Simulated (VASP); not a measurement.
# MgAg2S2 (P-3m1) in VASP: further runs

Runs on MgAg2S2. Level: PBE. Tasks: single point, relaxation of cell and atoms.

Everything below comes from runs of VASP 6.6.1. Logs are shortened: lines on timing, memory, paths and dates and some standing lists are left out, and cuts for length are marked.

## (1) The cell of the first run

The structure is trigonal, space group P-3m1 (No. 164). Conventional cell: a = 4.010 Å, b = 4.010 Å, c = 6.880 Å, α = 90.00°, β = 90.00°, γ = 120.00°. Ag (site symmetry 3m) has 4 S at 2.63 to 2.87 Å and 3 Ag at 2.82 Å and 3 Mg at 3.51 Å within 3.6 Å. Within 3.6 Å of S (site symmetry 3m) lie 4 Ag at 2.63 to 2.87 Å and 3 Mg at 2.69 Å and 3 S at 3.60 Å. Mg (site symmetry -3m) has 6 S at 2.69 Å and 6 Ag at 3.51 Å within 3.6 Å.

## (2) Single point, PBE

Input file INCAR:

```
PREC = Accurate
ENCUT = 520
EDIFF = 1E-6
ISMEAR = -1
SIGMA = 0.05
LREAL = F
LASPH = T
NELM = 100
ALGO = Normal
ISIF = 2
LWAVE = F
LCHARG = T
GGA = PE
LELF = T
LVHAR = T
NBANDS = 26
```

Input file KPOINTS:

```
Automatic mesh
0
Gamma
  7 7 4
```

Input file POSCAR:

```
MgAg2S2
1.0
    4.0095313678      0.0000000000      0.0000000000
   -2.0047656839      3.4723560218      0.0000000000
    0.0000000000      0.0000000000      6.8796823981
Ag S Mg
2 2 1
Direct
    0.6666666667      0.3333333333      0.6172721032
    0.3333333333      0.6666666667      0.3827278968
    0.6666666667      0.3333333333      0.1999248847
    0.3333333333      0.6666666667      0.8000751153
    0.0000000000      0.0000000000      0.0000000000
```

Potentials or basis: VASP PAW PBE potentials, release 64 (Ag, S, Mg).

On the command line:

```bash
> cat potpaw_PBE.64/Ag/POTCAR potpaw_PBE.64/S/POTCAR potpaw_PBE.64/Mg/POTCAR > POTCAR
> mpirun -np 1 vasp_std > vasp.out
```

OUTCAR:

```text
PREC = Accurate
   ENCUT = 520
   EDIFF = 1E-6
   ISMEAR = -1
   LREAL = F
   LASPH = T
   NELM = 100
   ISIF = 2
   GGA = PE

 ion  position               nearest neighbor table
   1  0.667  0.333  0.617-   4 2.63   4 2.63   4 2.63   2 2.82   2 2.82   2 2.82   3 2.87   5 3.51
                             5 3.51   5 3.51
   2  0.333  0.667  0.383-   3 2.63   3 2.63   3 2.63   1 2.82   1 2.82   1 2.82   4 2.87   5 3.51
                             5 3.51   5 3.51
   3  0.667  0.333  0.200-   2 2.63   2 2.63   2 2.63   5 2.69   5 2.69   5 2.69   1 2.87
   4  0.333  0.667  0.800-   1 2.63   1 2.63   1 2.63   5 2.69   5 2.69   5 2.69   2 2.87
   5  0.000  0.000  0.000-   3 2.69   4 2.69   3 2.69   4 2.69   3 2.69   4 2.69   1 3.51   2 3.51
                             2 3.51   1 3.51   1 3.51   2 3.51

  LATTYP: Found a hexagonal cell.
 ALAT       =     4.0095313678
 C/A-ratio  =     1.7158320430

  Lattice vectors:

 A1 = (   4.0095313678,   0.0000000000,   0.0000000000)
 A2 = (  -2.0047656839,   3.4723560218,   0.0000000000)
 A3 = (   0.0000000000,   0.0000000000,   6.8796823981)

Analysis of symmetry for initial positions (statically):
=====================================================================
 Subroutine PRICEL returns:
 Original cell was already a primitive cell.

 Routine SETGRP: Setting up the symmetry group for a
 hexagonal supercell.

 Subroutine GETGRP returns: Found 12 space group operations
 (whereof 12 operations were pure point group operations)
 out of a pool of 24 trial point group operations.

The static configuration has the point symmetry D_3d.

Analysis of symmetry for dynamics (positions and initial velocities):
=====================================================================
 Subroutine PRICEL returns:
 Original cell was already a primitive cell.

 Routine SETGRP: Setting up the symmetry group for a
 hexagonal supercell.

 Subroutine GETGRP returns: Found 12 space group operations
 (whereof 12 operations were pure point group operations)
 out of a pool of 24 trial point group operations.

The dynamic configuration has the point symmetry D_3d.

 Subroutine INISYM returns: Found 12 space group operations
 (whereof 12 operations are pure point group operations),
 and found     1 'primitive' translations

----------------------------------------------------------------------------------------

                                     Primitive cell

  volume of cell :      95.7825

  direct lattice vectors                    reciprocal lattice vectors
     4.009531368  0.000000000  0.000000000     0.249405706  0.143994451  0.000000000
    -2.004765684  3.472356022  0.000000000     0.000000000  0.287988903  0.000000000
     0.000000000  0.000000000  6.879682398     0.000000000  0.000000000  0.145355547

  length of vectors
     4.009531368  4.009531368  6.879682398     0.287988903  0.287988903  0.145355547

  position of ions in fractional coordinates (direct lattice)
     0.666666667  0.333333333  0.617272103
     0.333333333  0.666666667  0.382727897
     0.666666667  0.333333333  0.199924885
     0.333333333  0.666666667  0.800075115
     0.000000000  0.000000000  0.000000000

  ion indices of the primitive-cell ions
   primitive index   ion index
                 1           1
                 2           2
                 3           3
                 4           4
                 5           5

----------------------------------------------------------------------------------------

 KPOINTS: Automatic mesh

Automatic generation of k-mesh.
 Grid dimensions read from file:
 generate k-points for:    7    7    4

 Generating k-lattice:

  Cartesian coordinates                     Fractional coordinates (reciprocal lattice)
     0.035629387  0.020570636  0.000000000     0.142857143  0.000000000  0.000000000
     0.000000000  0.041141272  0.000000000     0.000000000  0.142857143  0.000000000
     0.000000000  0.000000000  0.036338887     0.000000000  0.000000000  0.250000000

  Length of vectors
     0.041141272  0.041141272  0.036338887

  Shift w.r.t. Gamma in fractional coordinates (k-lattice)
     0.000000000  0.000000000  0.000000000

 Subroutine IBZKPT returns following result:
 ===========================================

 Found     28 irreducible k-points:

 Following reciprocal coordinates:
            Coordinates               Weight
  0.000000  0.000000  0.000000      1.000000
  0.142857  0.000000  0.000000      6.000000
  0.285714  0.000000  0.000000      6.000000
  0.428571  0.000000  0.000000      6.000000
  0.142857  0.142857  0.000000      6.000000
  0.285714  0.142857  0.000000     12.000000
[... 16 lines left out ...]
  0.285714  0.000000  0.500000      6.000000
  0.428571  0.000000  0.500000      6.000000
 [... further k-points ...]
   k-points           NKPTS =     28   k-points in BZ     NKDIM =     28   number of bands    NBANDS=     26
   number of dos      NEDOS =    301   number of ions     NIONS =      5
   total plane-waves  NPLWV =  48600
   dimension x,y,z NGX =    30 NGY =   30 NGZ =   54
   dimension x,y,z NGXF=    60 NGYF=   60 NGZF=  108
   ions per type =               2   2   1
   NGX,Y,Z   is equivalent  to a cutoff of  12.44, 12.44, 13.05 a.u.
   NGXF,Y,Z  is equivalent  to a cutoff of  24.88, 24.88, 26.10 a.u.
 SYSTEM =  unknown system
   PREC   = accura    normal or accurate (medium, high low for compatibility)
   ISTART =      0    job   : 0-new  1-cont  2-samecut
   ICHARG =      2    charge: 1-file 2-atom 10-const
   ISPIN  =      1    spin polarized calculation?
   LNONCOLLINEAR =      F non collinear calculations
   LSORBIT =      F    spin-orbit coupling
   LASPH  =      T    aspherical Exc in radial PAW
   ENCUT  =  520.0 eV  38.22 Ry    6.18 a.u.   7.46  7.46 12.79*2*pi/ulx,y,z
   NELM   =    100;   NELMIN=  2; NELMDL= -5     # of ELM steps
   EDIFF  = 0.1E-05   stopping-criterion for ELM
   LREAL  =      F    real-space projection
   EDIFFG = 0.1E-04   stopping-criterion for IOM
   NSW    =      0    number of steps for IOM
   IBRION =     -1    ionic relax: 0-MD 1-quasi-New 2-CG
   NFREE  =      0    steps in history (QN), initial steepest desc. (CG)
   ISIF   =      2    stress and relaxation
   ISYM   =      2    0-nonsym 1-usesym 2-fastsym
   POTIM  = 0.5000    time-step for ionic-motion
   TEBEG  =    0.0;   TEEND  =   0.0 temperature during run
   PSTRESS=    0.0 pullay stress
   NELECT =      36.0000    total number of electrons
   NUPDOWN=      -1.0000    fix difference up-down
   EMIN   =  10.00;   EMAX   =-10.00  energy-range for DOS
   EFERMI =   0.00;   METHOD = LEGACY
   ISMEAR =    -1;   SIGMA  =   0.05  broadening in eV -4-tet -1-fermi 0-gaus
   EFERMI_NEDOS =   21; number of points for ismear=-14 and -15
   IALGO  =     38    algorithm
   IMIX   =      4    mixing-type and parameters
     AMIX     =   0.40;   BMIX     =  1.00
     AMIX_MAG =   1.60;   BMIX_MAG =  1.00
  volume/ion in A,a.u.               =      19.16       129.27
  Fermi-wavevector in a.u.,A,eV,Ry     =   1.181445  2.232608 18.991185  1.395813
  Thomas-Fermi vector in A             =   2.317718
   LORBIT       =      0    0 simple, 1 ext, 2 COOP (PROOUT), +10 PAW based schemes
   GGA     = PE    functional components
   LHFCALC =     F    Hartree Fock is set to
   AEXX    =    0.0000 exact exchange contribution
   IVDW    =     0    specifies the selected vdW correction
   LEPSILON=     F    determine dielectric tensor
   LRPA    =     F    only Hartree local field effects (RPA)
 non-spin polarized calculation
  energy-cutoff  :      520.00
  volume of cell :       95.78
 maximum number of plane-waves:      2623
 NGX is ok and might be reduce to    30
   NGX = 15   NGY = 15   NGZ = 25

 number of electron      36.0000006 magnetization

 Free energy of the ion-electron system (eV)
  ---------------------------------------------------
  ext. energy  EPLUGINS =         0.00000000
  ---------------------------------------------------
  free energy    TOTEN  =       -17.73291363 eV

  energy without entropy =      -17.73172361  energy(sigma->0) =      -17.73231862

 E-fermi :   5.1073     XC(G=0): -10.2527

 val. band max:        4.9597565577   @ k =   0.1429   0.0000   0.0000
 cond. band min:       5.1348585592   @ k =   0.0000   0.0000   0.0000
 fundamental gap:      0.1751020015
 Fermi energy:         5.1073391239

 k-point     1 :       0.0000    0.0000    0.0000
  band No.  band energies     occupation
      1      -7.9115      2.00000
      2      -7.0558      2.00000
      3      -0.2748      2.00000
      4       0.4504      2.00000
      5       0.4504      2.00000
      6       0.5118      2.00000
[... 18 lines left out ...]
     25      12.0394      0.00000
     26      13.5714      0.00000

 k-point     2 :       0.1429    0.0000    0.0000
  band No.  band energies     occupation
      1      -7.8015      2.00000
      2      -7.0123      2.00000
      3      -0.1009      2.00000
      4       0.3224      2.00000
      5       0.5071      2.00000
      6       0.5541      2.00000
[... 18 lines left out ...]
     25      12.1665      0.00000
     26      12.5675      0.00000

 k-point     3 :       0.2857    0.0000    0.0000
  band No.  band energies     occupation
      1      -7.5209      2.00000
      2      -6.9283      2.00000
      3       0.0339      2.00000
      4       0.2791      2.00000
      5       0.6718      2.00000
      6       0.7201      2.00000
[... 18 lines left out ...]
     25      12.5320      0.00000
     26      13.1777      0.00000

 k-point     4 :       0.4286    0.0000    0.0000
  band No.  band energies     occupation
      1      -7.2255      2.00000
      2      -6.9079      2.00000
      3      -0.0819      2.00000
      4       0.1757      2.00000
      5       0.7847      2.00000
      6       0.8111      2.00000
[... 18 lines left out ...]
     25      12.8983      0.00000
     26      14.2095      0.00000

 k-point     5 :       0.1429    0.1429    0.0000
  band No.  band energies     occupation
      1      -7.6055      2.00000
      2      -6.9481      2.00000
      3       0.0771      2.00000
      4       0.3317      2.00000
      5       0.4150      2.00000
      6       0.7571      2.00000
[... 18 lines left out ...]
     25      12.1916      0.00000
     26      12.8488      0.00000

 k-point     6 :       0.2857    0.1429    0.0000
  band No.  band energies     occupation
      1      -7.3092      2.00000
      2      -6.8980      2.00000
      3       0.0032      2.00000
      4       0.3392      2.00000
      5       0.6915      2.00000
      6       0.7231      2.00000
[... 427 lines left out ...]
 k-point    21 :       0.0000    0.0000    0.5000
  band No.  band energies     occupation
      1      -7.7689      2.00000
      2      -7.2419      2.00000
      3      -0.3573      2.00000
      4       0.3952      2.00000
      5       0.3952      2.00000
      6       0.7435      2.00000
[... 18 lines left out ...]
     25      12.4318      0.00000
     26      13.0987      0.00000

 k-point    22 :       0.1429    0.0000    0.5000
  band No.  band energies     occupation
      1      -7.6699      2.00000
      2      -7.1774      2.00000
      3      -0.3193      2.00000
      4       0.2376      2.00000
      5       0.4349      2.00000
      6       0.7848      2.00000
[... 18 lines left out ...]
     25      12.8567      0.00000
     26      12.9220      0.00000

 k-point    23 :       0.2857    0.0000    0.5000
  band No.  band energies     occupation
      1      -7.4196      2.00000
      2      -7.0394      2.00000
      3      -0.3575      2.00000
      4       0.1079      2.00000
      5       0.5588      2.00000
      6       0.8377      2.00000
[... 18 lines left out ...]
     25      12.2214      0.00000
     26      12.8753      0.00000

 k-point    24 :       0.4286    0.0000    0.5000
  band No.  band energies     occupation
      1      -7.1635      2.00000
      2      -6.9598      2.00000
      3      -0.5155      2.00000
      4       0.0861      2.00000
      5       0.6881      2.00000
      6       0.7116      2.00000
[... 18 lines left out ...]
     25      12.7657      0.00000
     26      13.2794      0.00000

 [... further k-points ...]

------------------------ aborting loop because EDIFF is reached ----------------------------------------

  FORCE on cell =-STRESS in cart. coord.  units (eV):
  Direction    XX          YY          ZZ          XY          YZ          ZX
  --------------------------------------------------------------------------------------
  -------------------------------------------------------------------------------------
  Total       -0.1272019     -0.1272019     -0.1406689      0.0000000      0.0000000      0.0000000
  in kB       -2.1277366     -2.1277366     -2.3530030      0.0000000      0.0000000      0.0000000
  external PRESSURE =      -2.2028254 kB  Pullay stress =       0.0000000 kB

 VOLUME and BASIS-vectors are now :
 -----------------------------------------------------------------------------
  energy-cutoff  :      520.00
  volume of cell :       95.78
      direct lattice vectors                 reciprocal lattice vectors
     4.009531368  0.000000000  0.000000000     0.249405706  0.143994451  0.000000000
    -2.004765684  3.472356022  0.000000000     0.000000000  0.287988903  0.000000000
     0.000000000  0.000000000  6.879682398     0.000000000  0.000000000  0.145355547

 POSITION                                       TOTAL-FORCE (eV/Angst)
 -----------------------------------------------------------------------------------
      2.00477      1.15745      4.24664        -0.000000     -0.000000      0.001212
     -0.00000      2.31490      2.63305         0.000000      0.000000     -0.001212
      2.00477      1.15745      1.37542        -0.000000     -0.000000     -0.002318
     -0.00000      2.31490      5.50426         0.000000      0.000000      0.002318
      0.00000      0.00000      0.00000         0.000000      0.000000      0.000000
 -----------------------------------------------------------------------------------
    total drift:                               -0.000000      0.000000     -0.000000

  FREE ENERGIE OF THE ION-ELECTRON SYSTEM (eV)
  ---------------------------------------------------
  free  energy   TOTEN  =       -17.7329136267 eV

  energy  without entropy=      -17.7317236144  energy(sigma->0) =      -17.73231862
```

Wall time 65 s (1 thread of Intel Xeon Platinum 8259CL at 2.50GHz (Skylake/Cascade Lake), shared host); peak memory 0.24 GiB.

Results:

```yaml
Free_energy: -17.7329 eV
Pressure: -0.2 GPa
Band_gap_on_the_k_mesh: 0.18 eV (least direct gap 0.39 eV)
```

Forces in eV/Å, atoms in the order of the input:
```
Ag   0.000  0.000  0.001
Ag   0.000  0.000 -0.001
S    0.000  0.000 -0.002
S    0.000  0.000  0.002
Mg   0.000  0.000  0.000
```

Caveat: semilocal functionals underestimate gaps, and a narrow one can read as zero.

[end of part 1 of 2]
